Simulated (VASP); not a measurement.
# BiTeBr: how cutoff and mesh change the relaxed cell

How far does the relaxed cell of BiTeBr depend on cutoff and k mesh? The starting structure is a computed structure from the Materials Project. The first relaxation on each setting starts from this cell expanded by 3 % in volume.

Method: Kohn-Sham DFT with plane waves and PAW; PBEsol, in VASP 6.6.1.

### 1. The structure

Symmetry: P3m1, No. 156, trigonal system. The conventional cell has a = 4.310 Å, b = 4.310 Å, c = 6.808 Å, α = 90.00°, β = 90.00°, γ = 120.00°. Bi has 3 Te at 3.03 Å and 3 Br at 3.11 Å nearest. Te has 3 Bi at 3.03 Å nearest. Br has 3 Bi at 3.11 Å nearest. Farther neighbours and most contacts between anions are not listed.

### 2. Reference relaxation

This run starts from the cell of an earlier relaxation, which isn't shown; the restart sets up the plane waves anew.

INCAR reads:

```
SYSTEM = BiTeBr
PREC = Accurate
ENCUT = 450
EDIFF = 1E-06
NELM = 100
ISMEAR = 0
SIGMA = 0.03
LREAL = .FALSE.
ALGO = Normal
GGA = PS
NBANDS = 20
LORBIT = 11
LWAVE = .FALSE.
LCHARG = .FALSE.
KPAR = 16
IBRION = 2
NSW = 50
ISIF = 3
EDIFFG = -0.006
```

POSCAR reads:

```
BiTeBr
1.0
    4.2621295952      0.0000000000      0.0000000000
   -2.1310647977      3.6911125037      0.0000000000
    0.0000000000      0.0000000000      6.5297667403
Bi Te Br
1 1 1
Direct
    0.0000000000      0.0000000000      0.0060340190
    0.3333333333      0.6666666667      0.2727204210
    0.6666666667      0.3333333333      0.7212455600
```

KPOINTS reads:

```
Automatic mesh
0
Gamma
6 6 4
0 0 0
```

PAW data sets: Bi_d, Te and Br (PBE family, release 64).

The run is started by

```bash
> mpirun -np 16 vasp_std
```

Log:

```text
[banner, memory and clock lines left out]
running   16 mpi-ranks, on    1 nodes
 distrk:  each k-point on    1 cores,   16 groups
 distr:  one band on    1 cores,    1 groups

 POSCAR found type information on POSCAR BiTeBr
 POSCAR found :  3 types and       3 ions
|                                                                             |
|           W    W    AA    RRRRR   N    N  II  N    N   GGGG   !!!           |
|           W    W   A  A   R    R  NN   N  II  NN   N  G    G  !!!           |
|           W    W  A    A  R    R  N N  N  II  N N  N  G       !!!           |
|           W WW W  AAAAAA  RRRRR   N  N N  II  N  N N  G  GGG   !            |
|           WW  WW  A    A  R   R   N   NN  II  N   NN  G    G                |
|           W    W  A    A  R    R  N    N  II  N    N   GGGG   !!!           |
|                                                                             |
|     For optimal performance we recommend to set                             |
|       NCORE = 2 up to number-of-cores-per-socket                            |
|     NCORE specifies how many cores store one orbital (NPAR=cpu/NCORE).      |
|     This setting can greatly improve the performance of VASP for DFT.       |
|     The default, NCORE=1 might be grossly inefficient on modern             |
|     multi-core architectures or massively parallel machines. Do your        |
|     Unfortunately you need to use the default for GW and RPA                |
|     calculations (for HF NCORE is supported but not extensively tested      |
|     yet).                                                                   |
|                                                                             |

|                                                                             |
|               ----> ADVICE to this user running VASP <----                  |
|                                                                             |
|     You enforced a specific xc type in the INCAR file but a different       |
|     [... a line on the potential file left out ...]
|     I HOPE YOU KNOW WHAT YOU ARE DOING!                                     |
|                                                                             |

 LDA part: xc-table for (Slater+PW92), standard interpolation
 POSCAR, INCAR and KPOINTS ok, starting setup
 FFT: planning ... GRIDC
 FFT: planning ... GRID_SOFT
 FFT: planning ... GRID
 WAVECAR not read
 entering main loop
       N       E                     dE             d eps       ncg     rms          rms(c)
DAV:   1     0.217698238657E+03    0.21770E+03   -0.11953E+04   968   0.118E+03
DAV:   2     0.780830977631E+01   -0.20989E+03   -0.20308E+03  1128   0.306E+02
DAV:   3    -0.107948618688E+02   -0.18603E+02   -0.18410E+02  1168   0.101E+02
DAV:   4    -0.113337779634E+02   -0.53892E+00   -0.53826E+00  1108   0.205E+01
DAV:   5    -0.113548939660E+02   -0.21116E-01   -0.21115E-01  1416   0.379E+00    0.561E+00
DAV:   6    -0.110888930580E+02    0.26600E+00   -0.81957E-01  1116   0.532E+00    0.381E+00
DAV:   7    -0.110859520579E+02    0.29410E-02   -0.20866E-01  1172   0.213E+00    0.128E+00
DAV:   8    -0.110847479032E+02    0.12042E-02   -0.15942E-02  1100   0.879E-01    0.468E-01
DAV:   9    -0.110850557260E+02   -0.30782E-03   -0.28273E-03  1120   0.365E-01    0.971E-02
DAV:  10    -0.110850509861E+02    0.47399E-05   -0.19063E-04  1312   0.820E-02    0.561E-02
DAV:  11    -0.110850764336E+02   -0.25448E-04   -0.70099E-05  1100   0.424E-02    0.188E-02
DAV:  12    -0.110850760280E+02    0.40563E-06   -0.48003E-06  1124   0.144E-02
   1 F= -.11085076E+02 E0= -.11085076E+02  d E =-.110851E+02
[... from here on, the cycles between the ionic steps are left out ...]
   2 F= -.11085089E+02 E0= -.11085089E+02  d E =-.131257E-04
   3 F= -.11084864E+02 E0= -.11084864E+02  d E =0.211578E-03
   4 F= -.11085075E+02 E0= -.11085075E+02  d E =0.121940E-05
   5 F= -.11085084E+02 E0= -.11085084E+02  d E =-.819785E-05
   6 F= -.11085086E+02 E0= -.11085086E+02  d E =-.103916E-04
   7 F= -.11085087E+02 E0= -.11085087E+02  d E =-.111544E-04
   8 F= -.11085088E+02 E0= -.11085088E+02  d E =-.115769E-04
 curvature:  -0.04 expect dE=-0.119E-05 dE for cont linesearch -0.630E-06
 ZBRENT: accuracy reached
 trial: gam= 0.00000 g(F)=  0.926E-05 g(S)=  0.175E-04 ort =-0.213E-04 (trialstep = 0.101E+01)
 search vector abs. value=  0.267E-04
 bond charge predicted
       N       E                     dE             d eps       ncg     rms          rms(c)
DAV:   1    -0.110852714385E+02   -0.18353E-03   -0.53143E-03  1232   0.872E-01    0.739E-02
DAV:   2    -0.110851177358E+02    0.15370E-03   -0.30676E-04  1284   0.218E-01    0.303E-02
DAV:   3    -0.110850852045E+02    0.32531E-04   -0.12959E-04  1264   0.128E-01    0.847E-03
DAV:   4    -0.110850858160E+02   -0.61146E-06   -0.39749E-06   968   0.139E-02
   9 F= -.11085086E+02 E0= -.11085086E+02  d E =0.178890E-05
 trial-energy change:    0.000002  1 .order   -0.000014   -0.000027   -0.000001
 step:   1.0559(harm=  1.0559)  dis= 0.00046  next Energy=   -11.085102 (dE=-0.141E-04)
 reached required accuracy - stopping structural energy minimisation
```

Run time: 31 s. Hardware: 16 MPI ranks of AMD EPYC 7R43, shared host; peak memory 4 GiB.

Lines that name or quote the potential files are left out of all logs, and their timing lines are given in words.

From OUTCAR (step 2):

```text
ion  position               nearest neighbor table
   1  0.000  0.000  0.006-   2 3.01   2 3.01   2 3.01   3 3.08   3 3.08   3 3.08
   2  0.333  0.667  0.273-   1 3.01   1 3.01   1 3.01
   3  0.667  0.333  0.721-   1 3.08   1 3.08   1 3.08

  LATTYP: Found a hexagonal cell.
 ALAT       =     4.2621295952
 C/A-ratio  =     1.5320432179

 Subroutine GETGRP returns: Found  6 space group operations
 (whereof  6 operations were pure point group operations)

The static configuration has the point symmetry C_3v.

 Found     24 irreducible k-points:

   k-points           NKPTS =     24   k-points in BZ     NKDIM =     24   number of bands    NBANDS=     20

   dimension x,y,z NGX =    30 NGY =   30 NGZ =   48
   dimension x,y,z NGXF=    60 NGYF=   60 NGZF=   96

   ENCUT  =  450.0 eV  33.07 Ry    5.75 a.u.   7.37  7.37 11.29*2*pi/ulx,y,z

   NELECT =      28.0000    total number of electrons

 k-points in reciprocal lattice and weights: Automatic mesh
   0.00000000  0.00000000  0.00000000       0.007
   0.16666667  0.00000000  0.00000000       0.042
   0.33333333 -0.00000000  0.00000000       0.042
   0.50000000 -0.00000000  0.00000000       0.021
   0.16666667  0.16666667  0.00000000       0.042
   0.33333333  0.16666667  0.00000000       0.083
   0.33333333  0.33333333  0.00000000       0.014
   0.00000000  0.00000000  0.25000000       0.014
   0.16666667  0.00000000  0.25000000       0.042
[...]
0.33333333  0.16666667  0.50000000       0.083
   0.33333333  0.33333333  0.50000000       0.014

 average (electrostatic) potential at core
       1-106.8067       2 -89.8023       3 -61.4185

 E-fermi :   3.8368

 k-point     1 :       0.0000    0.0000    0.0000
  band No.  band energies     occupation
    ...
     10       1.7246      2.00000
     11       1.7246      2.00000
     12       2.8141      2.00000
     13       3.0160      2.00000
     14       3.0160      2.00000
     15       5.2853      0.00000
     16       6.0723      0.00000
     17       6.0723      0.00000
     18      10.0277      0.00000
     19      10.7126      0.00000
    ...

 k-point     2 :       0.1667    0.0000    0.0000
  band No.  band energies     occupation
    ...
     10       1.2602      2.00000
     11       1.4223      2.00000
     12       2.8136      2.00000
     13       2.9366      2.00000
     14       3.3264      2.00000
     15       5.4404      0.00000
     16       6.2614      0.00000
     17       6.3151      0.00000
     18       9.5457      0.00000
     19      10.5359      0.00000
    ...

 k-point     3 :       0.3333   -0.0000    0.0000
  band No.  band energies     occupation
    ...
     10       0.4627      2.00000
     11       0.9404      2.00000
     12       2.0327      2.00000
     13       2.7711      2.00000
     14       3.1896      2.00000
     15       5.4836      0.00000
     16       6.5314      0.00000
     17       7.2367      0.00000
     18       8.5560      0.00000
     19      11.1295      0.00000
    ...

  Total        0.0011191      0.0011191     -0.0055198     -0.0000000      0.0000000      0.0000000
  in kB        0.0174484      0.0174484     -0.0860609     -0.0000000      0.0000000      0.0000000
  external PRESSURE =      -0.0170547 kB  Pullay stress =       0.0000000 kB

  energy-cutoff  :      450.00
  volume of cell :      102.76
      direct lattice vectors                 reciprocal lattice vectors
     4.262892178 -0.000000000  0.000000000     0.234582522  0.135436282 -0.000000000
    -2.131446089  3.691772919 -0.000000000     0.000000000  0.270872565 -0.000000000
     0.000000000  0.000000000  6.529588447    -0.000000000  0.000000000  0.153149009

 POSITION                                       TOTAL-FORCE (eV/Angst)
 -----------------------------------------------------------------------------------
      0.00000      0.00000      0.03924        -0.000000     -0.000000     -0.004478
     -0.00000      2.46118      1.78029         0.000000     -0.000000      0.001970
      2.13145      1.23059      4.71006         0.000000      0.000000      0.002508
 -----------------------------------------------------------------------------------
    total drift:                               -0.000000     -0.000000     -0.001856

  FREE ENERGIE OF THE ION-ELECTRON SYSTEM (eV)
  ---------------------------------------------------
  free  energy   TOTEN  =       -11.0850858160 eV

  energy  without entropy=      -11.0850858160  energy(sigma->0) =      -11.08508582

 reached required accuracy - stopping structural energy minimisation

 total charge
# of ion       s       p       d       tot
------------------------------------------
    1        1.612   1.082   9.954  12.648
    2        1.403   1.922   0.023   3.348
    3        1.614   3.184   0.013   4.811
--------------------------------------------------
tot          4.629   6.188   9.990  20.807

[... 3 further parts left out ...]
```

CONTCAR:

```
BiTeBr
   1.00000000000000
     4.2628921776016373   -0.0000000000000206    0.0000000000000000
    -2.1314460889008542    3.6917729194323257   -0.0000000000000000
     0.0000000000000000    0.0000000000000000    6.5295884473104451
  Bi              Te              Br
     1     1     1
Direct
     0.0000000000000000    0.0000000000000000    0.0060095133569525
     0.3333333332999970    0.6666666667000030    0.2726496752099021
     0.6666666667000030    0.3333333332999970    0.7213408114331454
```

Logs of long relaxations may skip ionic steps without a mark.

The PAW data sets were made with PBE, which is usual practice but a small mismatch for other functionals. The run keeps the 6 symmetry operations of its start, so it cannot find a distortion of lower symmetry.

The reference relaxation ends at 34.253 Å³ an atom. Pressures at 0.985 and 1.015 times this volume, from two more relaxations that aren't shown, give a bulk modulus of 17.5 GPa.

### 3. Relaxation with a cutoff of 240 eV

Against step 2 the input has ENCUT = 240. This run starts from the cell of an earlier relaxation, which isn't shown; the restart sets up the plane waves anew.

Changes to INCAR since step 2:

```diff
@@ -2,3 +2,3 @@
 PREC = Accurate
-ENCUT = 450
+ENCUT = 240
 EDIFF = 1E-06
```

POSCAR reads:

```
BiTeBr
1.0
    4.2560652406      0.0000000000      0.0000000000
   -2.1280326204      3.6858606186      0.0000000000
    0.0000000000      0.0000000000      6.5290812039
Bi Te Br
1 1 1
Direct
    0.0000000000      0.0000000000      0.0060527257
    0.3333333333      0.6666666667      0.2732535576
    0.6666666667      0.3333333333      0.7206937167
```

KPOINTS is that of step 2.

The run is started by

```bash
> mpirun -np 16 vasp_std
```

Log:

```text
[banner, memory and clock lines left out]
running   16 mpi-ranks, on    1 nodes
[...]
[... a notice as in an earlier step ...]

 [... a notice as in an earlier step ...]

 LDA part: xc-table for (Slater+PW92), standard interpolation
 POSCAR, INCAR and KPOINTS ok, starting setup
[...]
entering main loop
       N       E                     dE             d eps       ncg     rms          rms(c)
DAV:   1     0.157302515487E+03    0.15730E+03   -0.89396E+03  1020   0.733E+02
DAV:   2     0.319717346820E-01   -0.15727E+03   -0.15187E+03  1184   0.237E+02
DAV:   3    -0.111300974161E+02   -0.11162E+02   -0.11094E+02  1116   0.728E+01
DAV:   4    -0.113421919586E+02   -0.21209E+00   -0.21200E+00  1172   0.121E+01
[...]
DAV:  10    -0.110787411252E+02    0.59055E-05   -0.16857E-04  1272   0.742E-02    0.546E-02
DAV:  11    -0.110787666620E+02   -0.25537E-04   -0.65823E-05  1092   0.392E-02    0.168E-02
DAV:  12    -0.110787662556E+02    0.40639E-06   -0.43576E-06  1116   0.125E-02
   1 F= -.11078766E+02 E0= -.11078766E+02  d E =-.110788E+02
[... from here on, the cycles between the ionic steps are left out ...]
   2 F= -.11079353E+02 E0= -.11079353E+02  d E =-.586467E-03
   3 F= -.11079854E+02 E0= -.11079854E+02  d E =-.108791E-02
   4 F= -.11079853E+02 E0= -.11079853E+02  d E =-.108640E-02
   5 F= -.11080117E+02 E0= -.11080117E+02  d E =-.263992E-03
   6 F= -.11080425E+02 E0= -.11080425E+02  d E =-.572781E-03
   7 F= -.11080581E+02 E0= -.11080581E+02  d E =-.155272E-03
   8 F= -.11080771E+02 E0= -.11080771E+02  d E =-.345433E-03
   9 F= -.11081009E+02 E0= -.11081009E+02  d E =-.237918E-03
  10 F= -.11081097E+02 E0= -.11081097E+02  d E =-.326066E-03
  11 F= -.11081097E+02 E0= -.11081097E+02  d E =-.326465E-03
  12 F= -.11081122E+02 E0= -.11081122E+02  d E =-.244101E-04
  13 F= -.11081109E+02 E0= -.11081109E+02  d E =-.118983E-04
  14 F= -.11081118E+02 E0= -.11081118E+02  d E =-.211014E-04
  15 F= -.11081121E+02 E0= -.11081121E+02  d E =-.239011E-04
  16 F= -.11081122E+02 E0= -.11081122E+02  d E =-.247430E-04
  17 F= -.11081122E+02 E0= -.11081122E+02  d E =-.248866E-04
  18 F= -.11081125E+02 E0= -.11081125E+02  d E =-.230840E-05
 trial-energy change:   -0.000002  1 .order   -0.000003   -0.000005   -0.000001
 step:   0.9803(harm=  0.9803)  dis= 0.00026  next Energy=   -11.081126 (dE=-0.331E-05)
 reached required accuracy - stopping structural energy minimisation
```

Run time: 25 s. Hardware: 16 MPI ranks; peak memory 3.1 GiB.

OUTCAR, selected parts (step 3):

```text
  Total       -0.0113523     -0.0113523     -0.0015858      0.0000000     -0.0000000     -0.0000000
  in kB       -0.1804491     -0.1804491     -0.0252065      0.0000000     -0.0000000     -0.0000000
  external PRESSURE =      -0.1287016 kB  Pullay stress =       0.0000000 kB

 POSITION                                       TOTAL-FORCE (eV/Angst)
 -----------------------------------------------------------------------------------
     -0.00000      0.00000      0.04088         0.000000     -0.000000     -0.001943
     -0.00000      2.45117      1.78625        -0.000000      0.000000      0.000778
      2.12278      1.22559      4.63002        -0.000000      0.000000      0.001165
 -----------------------------------------------------------------------------------
    total drift:                                0.000001     -0.000000      0.000960

  FREE ENERGIE OF THE ION-ELECTRON SYSTEM (eV)
  ---------------------------------------------------
  free  energy   TOTEN  =       -11.0811245310 eV

  energy  without entropy=      -11.0811245310  energy(sigma->0) =      -11.08112453

[... 2 parts as in an earlier step ...]

[... 2 further parts left out ...]
[key lines of the parts left out:]
E-fermi :   4.1231
```

With a cutoff of 240 eV the cell ends at 33.598 Å³ an atom, -1.91 % from the reference, and since the restart alone still moved it by -1.6 % it may not have settled; the bulk modulus is 22.1 GPa against 17.5 GPa.

### 4. Relaxation with a 3×3×2 mesh

Against step 2 the input has a 3×3×2 mesh (also changed: KPAR and NCORE). This run starts from the cell of an earlier relaxation, which isn't shown; the restart sets up the plane waves anew.

Changes to INCAR since step 3:

```diff
@@ -2,3 +2,3 @@
 PREC = Accurate
-ENCUT = 240
+ENCUT = 450
 EDIFF = 1E-06
@@ -14,3 +14,4 @@
 LCHARG = .FALSE.
-KPAR = 16
+KPAR = 2
+NCORE = 8
 IBRION = 2
```

POSCAR reads:

```
BiTeBr
1.0
    4.3001299858      0.0000000000      0.0000000000
   -2.1500649930      3.7240218073      0.0000000000
    0.0000000000      0.0000000000      6.6899475579
Bi Te Br
1 1 1
Direct
    0.0000000000      0.0000000000      0.0067290018
    0.3333333333      0.6666666667      0.2605215581
    0.6666666667      0.3333333333      0.7327494400
```

KPOINTS reads:

```
Automatic mesh
0
Gamma
3 3 2
0 0 0
```

The run is started by

```bash
> mpirun -np 16 vasp_std
```

Log:

```text
[banner, memory and clock lines left out]
running   16 mpi-ranks, on    1 nodes
[...]
[... a notice as in an earlier step ...]

 LDA part: xc-table for (Slater+PW92), standard interpolation
 POSCAR, INCAR and KPOINTS ok, starting setup
[...]
entering main loop
       N       E                     dE             d eps       ncg     rms          rms(c)
DAV:   1     0.217948047848E+03    0.21795E+03   -0.11850E+04   240   0.118E+03
DAV:   2     0.857443807665E+01   -0.20937E+03   -0.20392E+03   288   0.309E+02
DAV:   3    -0.106566520863E+02   -0.19231E+02   -0.19025E+02   280   0.103E+02
DAV:   4    -0.112725895413E+02   -0.61594E+00   -0.61537E+00   296   0.219E+01
[...]
DAV:  10    -0.110139524675E+02   -0.15894E-04   -0.16116E-04   332   0.761E-02    0.543E-02
DAV:  11    -0.110139817570E+02   -0.29290E-04   -0.54860E-05   272   0.384E-02    0.186E-02
DAV:  12    -0.110139824611E+02   -0.70411E-06   -0.36189E-06   280   0.132E-02
   1 F= -.11013982E+02 E0= -.11013982E+02  d E =-.110140E+02
[...]
reached required accuracy - stopping structural energy minimisation
```

Run time: 2.2 s. Hardware: 16 MPI ranks; peak memory 1.4 GiB.

OUTCAR, selected parts (step 4):

```text
  Total       -0.0028838     -0.0028838     -0.0013115      0.0000000      0.0000000     -0.0000000
  in kB       -0.0431282     -0.0431282     -0.0196144      0.0000000      0.0000000     -0.0000000
  external PRESSURE =      -0.0352903 kB  Pullay stress =       0.0000000 kB

 POSITION                                       TOTAL-FORCE (eV/Angst)
 -----------------------------------------------------------------------------------
      0.00000      0.00000      0.04502         0.000000     -0.000000     -0.001814
     -0.00000      2.48268      1.74288        -0.000000      0.000000      0.005712
      2.15006      1.24134      4.90206         0.000000     -0.000000     -0.003898
 -----------------------------------------------------------------------------------
    total drift:                                0.000000      0.000000      0.000767

  FREE ENERGIE OF THE ION-ELECTRON SYSTEM (eV)
  ---------------------------------------------------
  free  energy   TOTEN  =       -11.0139824611 eV

  energy  without entropy=      -11.0139824611  energy(sigma->0) =      -11.01398246

[... 1 part as in an earlier step ...]

[... 3 further parts left out ...]
[key lines of the parts left out:]
E-fermi :   3.3630
```

With a 3×3×2 mesh the cell ends at 35.710 Å³ an atom, +4.25 % from the reference; the bulk modulus is 12.0 GPa against 17.5 GPa.

(Continued in part 2 of 2.)

[Lines on the potential files, build, host, timing and source positions are cut from VASP's logs without a mark.]

[Logs are printed without paths, hosts, clocks, repeated set-up lines and the standing remarks that a program may print on its own settings, such as how far it seeks lower states.]

[Hosts, paths, dates, database ids (printed as entryN), source tags and the programs' standing remarks are cut or masked in the printed files.]
